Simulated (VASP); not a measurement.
All values below come from vdW-DF-cx, VASP's PBE PAW potentials (set 64) (plane waves; VASP 6.6.1). For the first row: Settings: 520 eV cut-off, 13×13×10 Γ-centred mesh, first-order Methfessel-Paxton smearing of 0.10 eV, potentials Cu Au.

```
system       energy (eV/atom)
-----------  ----------------
CuAu (L1_0)           -1.0289
Cu (fcc)              -1.0377
Au (fcc)              -0.9055
```

The references are the elements' solids at the same level; no temperature or zero-point terms are added.  Spin-orbit coupling is left out.

Question: What is the formation energy per atom of CuAu?

Answer: The references average (1×(-1.0377) + 1×(-0.9055))/2 = -0.9716 eV, so the formation energy is -1.0289 − (-0.9716) = -0.057 eV/atom. Measured: -0.093 eV/atom at 320 K (as given by Niraj K. Nepal et al., Physical Review B (2019), arXiv:1905.09348).
